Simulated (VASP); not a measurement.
# Ti2CS (P6_3/mmc) in VASP: single point with r2SCAN

Aim: the single point of Ti2CS with r2SCAN.

All numbers are computed with VASP 6.6.1; they aren't measurements. Logs are shortened: lines on timing, memory, paths and dates and some standing lists are left out, and cuts for length are marked.

### 1 The cell of the first run

Symmetry: P6_3/mmc, No. 194, hexagonal system. The conventional cell has a = 3.224 Å, b = 3.224 Å, c = 11.248 Å, α = 90.00°, β = 90.00°, γ = 120.00°. Ti (site symmetry 3m) has 3 C at 2.17 Å and 3 S at 2.52 Å and 3 Ti at 2.90 Å within 3.0 Å. C (site symmetry -3m) has 6 Ti at 2.17 Å within 2.9 Å. Within 3.4 Å of S (site symmetry -6m2) lie 6 Ti at 2.52 Å and 6 S at 3.22 Å and 6 C at 3.37 Å.

### 2 Single point, r2SCAN

The input, POSCAR:

```
Ti2CS
1.0
    3.2236728100      0.0000000000      0.0000000000
   -1.6118364000      2.7917809900      0.0000000000
    0.0000000000      0.0000000000     11.2477057400
Ti C S
4 2 2
Direct
    0.3333300000      0.6666700000      0.0990000000
    0.6666600000      0.3333300000      0.5990000000
    0.3333300000      0.6666700000      0.4010000000
    0.6666700000      0.3333400000      0.9010000000
    0.0000000000      0.0000000000      0.0000000000
    0.0000000000      0.0000000000      0.5000000000
    0.6666700000      0.3333300000      0.2500000000
    0.3333400000      0.6666700000      0.7500000000
```

The input, INCAR.step1:

```
SYSTEM = Ti2CS
ALGO     = Normal         ! electronic algorithm
EDIFF    = 1E-4           ! SCF threshold, eV
ENCUT    = 520            ! plane-wave cutoff, eV
GGA      = PE             ! functional
ISMEAR   = 1              ! smearing method
LASPH    = .True.         ! aspherical terms in the spheres
LCHARG   = .False.        ! write CHGCAR
LREAL    = .False.        ! projectors in reciprocal space
LWAVE    = .True.         ! write WAVECAR
NBANDS   = 44             ! bands
NELM     = 80             ! most SCF steps
PREC     = Accurate       ! precision mode
SIGMA    = 0.0912         ! smearing width, eV
```

The input, INCAR.step2:

```
SYSTEM = Ti2CS
ALGO     = Normal         ! electronic algorithm
EDIFF    = 1E-6           ! SCF threshold, eV
ENCUT    = 520            ! plane-wave cutoff, eV
ISIF     = 2              ! what is computed and relaxed
ISMEAR   = 1              ! smearing method
ISTART   = 1            
LASPH    = .True.         ! aspherical terms in the spheres
LCHARG   = .False.        ! write CHGCAR
LMIXTAU  = .True.       
LREAL    = .False.        ! projectors in reciprocal space
LWAVE    = .False.        ! write WAVECAR
METAGGA  = R2SCAN         ! meta-GGA
NBANDS   = 44             ! bands
NELM     = 80             ! most SCF steps
PREC     = Accurate       ! precision mode
SIGMA    = 0.0912         ! smearing width, eV
```

The input, KPOINTS:

```
k-points
0
Gamma
  6 6 2
  0 0 0
```

Potentials or basis: VASP PAW PBE potentials, release 64 (Ti_sv, C, S).

Started as:

```
$ cat potpaw_PBE.64/Ti_sv/POTCAR potpaw_PBE.64/C/POTCAR potpaw_PBE.64/S/POTCAR > POTCAR
$ cp INCAR.step1 INCAR
$ mpirun -np 1 vasp_std > vasp.out
$ cp INCAR.step2 INCAR
$ mpirun -np 1 vasp_std > vasp.out
```

OUTCAR:

```text
SYSTEM = Ti2CS
   EDIFF = 1E-6
   ENCUT = 520
   ISIF = 2
   ISMEAR = 1
   ISTART = 1
   LASPH = .True.
   LREAL = .False.
   METAGGA = R2SCAN
   NELM = 80
   PREC = Accurate

 ion  position               nearest neighbor table
   1  0.333  0.667  0.099-   5 2.17   5 2.17   5 2.17   7 2.52   7 2.52   7 2.52   4 2.90   4 2.90
                             4 2.90
   2  0.667  0.333  0.599-   6 2.17   6 2.17   6 2.17   8 2.52   8 2.52   8 2.52   3 2.90   3 2.90
                             3 2.90
   3  0.333  0.667  0.401-   6 2.17   6 2.17   6 2.17   7 2.52   7 2.52   7 2.52   2 2.90   2 2.90
                             2 2.90
   4  0.667  0.333  0.901-   5 2.17   5 2.17   5 2.17   8 2.52   8 2.52   8 2.52   1 2.90   1 2.90
                             1 2.90
   5  0.000  0.000  0.000-   4 2.17   1 2.17   1 2.17   4 2.17   4 2.17   1 2.17
   6  0.000  0.000  0.500-   3 2.17   2 2.17   3 2.17   2 2.17   2 2.17   3 2.17
   7  0.667  0.333  0.250-   1 2.52   3 2.52   1 2.52   3 2.52   1 2.52   3 2.52
   8  0.333  0.667  0.750-   2 2.52   4 2.52   2 2.52   4 2.52   4 2.52   2 2.52

  LATTYP: Found a hexagonal cell.
 ALAT       =     3.2236728100
 C/A-ratio  =     3.4890965687

  Lattice vectors:

 A1 = (   3.2236728100,   0.0000000000,   0.0000000000)
 A2 = (  -1.6118364000,   2.7917809900,   0.0000000000)
 A3 = (   0.0000000000,   0.0000000000,  11.2477057400)

Analysis of symmetry for initial positions (statically):
=====================================================================
 Subroutine PRICEL returns:
 Original cell was already a primitive cell.

 Routine SETGRP: Setting up the symmetry group for a
 hexagonal supercell.

 Subroutine GETGRP returns: Found  1 space group operations
 (whereof  1 operations were pure point group operations)
 out of a pool of 24 trial point group operations.

The static configuration has the point symmetry C_1 .

Analysis of symmetry for dynamics (positions and initial velocities):
=====================================================================
 Subroutine PRICEL returns:
 Original cell was already a primitive cell.

 Routine SETGRP: Setting up the symmetry group for a
 hexagonal supercell.

 Subroutine GETGRP returns: Found  1 space group operations
 (whereof  1 operations were pure point group operations)
 out of a pool of 24 trial point group operations.

The dynamic configuration has the point symmetry C_1 .

 Subroutine INISYM returns: Found  1 space group operations
[... 113 lines left out ...]
   IBRION =     -1    ionic relax: 0-MD 1-quasi-New 2-CG
   NFREE  =      0    steps in history (QN), initial steepest desc. (CG)
   ISIF   =      2    stress and relaxation
   ISYM   =      2    0-nonsym 1-usesym 2-fastsym
   POTIM  = 0.5000    time-step for ionic-motion
   TEBEG  =    0.0;   TEEND  =   0.0 temperature during run
   PSTRESS=    0.0 pullay stress
   NELECT =      68.0000    total number of electrons
   NUPDOWN=      -1.0000    fix difference up-down
   EMIN   =  10.00;   EMAX   =-10.00  energy-range for DOS
   EFERMI =   0.00;   METHOD = LEGACY
   ISMEAR =     1;   SIGMA  =   0.09  broadening in eV -4-tet -1-fermi 0-gaus
   EFERMI_NEDOS =   21; number of points for ismear=-14 and -15
   IALGO  =     38    algorithm
   IMIX   =      4    mixing-type and parameters
     AMIX     =   0.40;   BMIX     =  1.00
     AMIX_MAG =   1.60;   BMIX_MAG =  1.00
  volume/ion in A,a.u.               =      12.65        85.39
  Fermi-wavevector in a.u.,A,eV,Ry     =   1.433769  2.709430 27.969391  2.055692
  Thomas-Fermi vector in A             =   2.553250
   LORBIT       =      0    0 simple, 1 ext, 2 COOP (PROOUT), +10 PAW based schemes
   METAGGA = R2SCAN    functional components
   LHFCALC =     F    Hartree Fock is set to
   AEXX    =    0.0000 exact exchange contribution
   IVDW    =     0    specifies the selected vdW correction
   LEPSILON=     F    determine dielectric tensor
   LRPA    =     F    only Hartree local field effects (RPA)
 non-spin polarized calculation
 Methfessel and Paxton  Order N= 1 SIGMA  =   0.09
  energy-cutoff  :      520.00
  volume of cell :      101.23
 maximum number of plane-waves:      2772
   NGX = 11   NGY = 11   NGZ = 41

 number of electron      67.9999997 magnetization

 Free energy of the ion-electron system (eV)
  ---------------------------------------------------
  ext. energy  EPLUGINS =         0.00000000
  ---------------------------------------------------
  free energy    TOTEN  =       -99.16617871 eV

  energy without entropy =      -99.16647923  energy(sigma->0) =      -99.16627888

 E-fermi :   9.8623     XC(G=0): -12.8320

 val. band max:        9.8123314041   @ k =   0.0000   0.0000   0.0000
 cond. band min:       9.8873200040   @ k =   0.3333   0.3333   0.5000
 fundamental gap:      0.0749886000
 Fermi energy:         9.8623220152

 k-point     1 :       0.0000    0.0000    0.0000
  band No.  band energies     occupation
      1     -49.8005      2.00000
      2     -49.7968      2.00000
      3     -49.7324      2.00000
      4     -49.7287      2.00000
      5     -25.2654      2.00000
      6     -25.2065      2.00000
[... 1117 lines left out ...]
     43      11.9324      0.00000
     44      11.9324      0.00000

 [... further k-points ...]

------------------------ aborting loop because EDIFF is reached ----------------------------------------

  FORCE on cell =-STRESS in cart. coord.  units (eV):
  Direction    XX          YY          ZZ          XY          YZ          ZX
  --------------------------------------------------------------------------------------
  -------------------------------------------------------------------------------------
  Total       -1.8050814     -1.8052079     -0.9327620     -0.0003105      0.0000919      0.0000497
  in kB      -28.5700580    -28.5720610    -14.7633589     -0.0049149      0.0014550      0.0007866
  external PRESSURE =     -23.9684926 kB  Pullay stress =       0.0000000 kB

 VOLUME and BASIS-vectors are now :
 -----------------------------------------------------------------------------
  energy-cutoff  :      520.00
  volume of cell :      101.23
      direct lattice vectors                 reciprocal lattice vectors
     3.223672810  0.000000000  0.000000000     0.310205179  0.179097143  0.000000000
    -1.611836400  2.791780990  0.000000000     0.000000000  0.358194287  0.000000000
     0.000000000  0.000000000 11.247705740     0.000000000  0.000000000  0.088907020

 POSITION                                       TOTAL-FORCE (eV/Angst)
 -----------------------------------------------------------------------------------
     -0.00002      1.86120      1.11352         0.000226     -0.000115     -0.061187
      1.61182      0.93058      6.73738         0.000217      0.000144     -0.061371
     -0.00002      1.86120      4.51033         0.000207     -0.000138      0.061358
      1.61184      0.93061     10.13418         0.000040     -0.000162      0.061287
      0.00000      0.00000      0.00000        -0.000082      0.000180      0.000005
      0.00000      0.00000      5.62385        -0.000187     -0.000003     -0.000035
      1.61185      0.93058      2.81193        -0.000211      0.000122      0.000095
      0.00002      1.86120      8.43578        -0.000211     -0.000028     -0.000151
 -----------------------------------------------------------------------------------
    total drift:                               -0.000006      0.000008     -0.000372

  FREE ENERGIE OF THE ION-ELECTRON SYSTEM (eV)
  ---------------------------------------------------
  free  energy   TOTEN  =       -99.1661787123 eV

  energy  without entropy=      -99.1664792266  energy(sigma->0) =      -99.16627888
```

OSZICAR.step1:

```text
N       E                     dE             d eps       ncg     rms          rms(c)
DAV:   1     0.907112307663E+03    0.90711E+03   -0.33074E+04  3520   0.184E+03
DAV:   2     0.630959734707E+02   -0.84402E+03   -0.81906E+03  3520   0.562E+02
DAV:   3    -0.713903965056E+02   -0.13449E+03   -0.13103E+03  5308   0.189E+02
DAV:   4    -0.840597601094E+02   -0.12669E+02   -0.12628E+02  5168   0.567E+01
DAV:   5    -0.847562929671E+02   -0.69653E+00   -0.69623E+00  5492   0.121E+01    0.312E+01
DAV:   6    -0.685031837097E+02    0.16253E+02   -0.12750E+02  4980   0.643E+01    0.114E+01
DAV:   7    -0.682172716283E+02    0.28591E+00   -0.14180E+01  5096   0.205E+01    0.656E+00
DAV:   8    -0.681947708974E+02    0.22501E-01   -0.12882E+00  5188   0.590E+00    0.200E+00
DAV:   9    -0.681819820682E+02    0.12789E-01   -0.28347E-01  5760   0.330E+00    0.945E-01
DAV:  10    -0.681929771642E+02   -0.10995E-01   -0.17352E-01  5080   0.389E+00    0.927E-01
DAV:  11    -0.681833482309E+02    0.96289E-02   -0.95034E-02  5100   0.262E+00    0.287E-01
DAV:  12    -0.681839849341E+02   -0.63670E-03   -0.16236E-02  5608   0.134E+00    0.238E-01
DAV:  13    -0.681831746763E+02    0.81026E-03   -0.57020E-03  4976   0.908E-01    0.707E-02
DAV:  14    -0.681832967454E+02   -0.12207E-03   -0.90311E-04  4272   0.201E-01    0.293E-02
DAV:  15    -0.681833142904E+02   -0.17545E-04   -0.81929E-05  2348   0.745E-02
   1 F= -.68183314E+02 E0= -.68183633E+02  d E =0.954938E-03
```

It took 11 min on 1 thread of Intel Xeon (Emerald Rapids), shared host; peak memory 0.31 GiB.

What came out:

| Quantity | Value |
| --- | --- |
| Free energy | -99.1662 eV |
| Pressure | -2.4 GPa |
| Largest force | 0.061 eV/Å |
| Band gap on the k mesh | zero (bands 34 and 35 overlap by 0.81 eV) |

Forces in eV/Å, atoms in the order of the input:
```
Ti   0.000  0.000 -0.061
Ti   0.000  0.000 -0.061
Ti   0.000  0.000  0.061
Ti   0.000  0.000  0.061
C    0.000  0.000  0.000
C    0.000  0.000  0.000
S    0.000  0.000  0.000
S    0.000  0.000  0.000
```

Levels at points of the mesh, in eV from the Fermi level:
```csv
k point,band 30,band 31,band 32,band 33,band 34,band 35,band 36,band 37,band 38,band 39
"(0.00, 0.00, 0.00)",-1.93,-0.81,-0.81,-0.07,-0.05,-0.05,0.16,0.16,0.92,0.92
"(0.50, 0.00, 0.00)",-3.10,-3.08,-2.19,-2.01,-1.36,1.48,1.54,1.96,1.99,2.12
"(0.00, 0.50, 0.00)",-3.10,-3.08,-2.19,-2.01,-1.36,1.48,1.54,1.96,1.99,2.12
"(0.50, 0.50, 0.00)",-3.10,-3.08,-2.19,-2.01,-1.36,1.48,1.54,1.96,1.99,2.12
"(0.00, 0.00, 0.50)",-1.71,-1.71,-1.71,0.08,0.08,0.08,0.08,0.60,0.60,1.88
"(0.50, 0.00, 0.50)",-3.18,-2.57,-2.57,-1.70,-1.70,1.86,1.86,1.96,1.96,2.18
"(0.00, 0.50, 0.50)",-3.18,-2.57,-2.57,-1.70,-1.70,1.86,1.86,1.96,1.96,2.18
"(0.50, 0.50, 0.50)",-3.18,-2.57,-2.57,-1.70,-1.70,1.86,1.86,1.96,1.96,2.18
```

Caveat: the k points lie up to 0.38 Å⁻¹ apart, too coarse for converged energies and pressures of a metal; the PAW data sets were made with another functional, which shifts forces and pressure a little.

The gap in the log of VASP goes by the Fermi energy; the results here count the filled bands.